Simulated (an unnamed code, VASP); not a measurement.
# One calculation of YHg, two programs

```xyz
2
Lattice="3.6181 0.0000 0.0000 0.0000 3.6181 0.0000 0.0000 0.0000 3.6181" Properties=species:S:1:pos:R:3 pbc="T T T"
Y     1.8090    1.8090    1.8090
Hg    0.0000    0.0000    0.0000
```

Alike in both runs: functional PBEsol; dispersion D3(BJ); k mesh 8 × 8 × 8; occupations methfessel-paxton of order 1, width 0.1 eV; no spin polarisation.

The unnamed code relaxed the structure, and its values are those at the end. VASP's run is a single point on that final structure, the one shown.

```csv
,VASP,unnamed code
version,VASP 6.6.1,unnamed code
potentials or method,"VASP PAW PBE potentials, release 64 (Y_sv, Hg)","plane waves, PAW"
plane-wave cutoff (eV),500,420
valence electrons in the cell,23,31
```

```tsv
	VASP	unnamed code	unnamed code less VASP
pressure (GPa)	0.0	0.0	+0.02
```

VASP's potentials were made for PBE, not for PBEsol. VASP's potentials hold 23 valence electrons a cell and the unnamed code's 31, so a difference there can come from the potentials and not from the codes.

Neither program's run includes spin-orbit coupling.
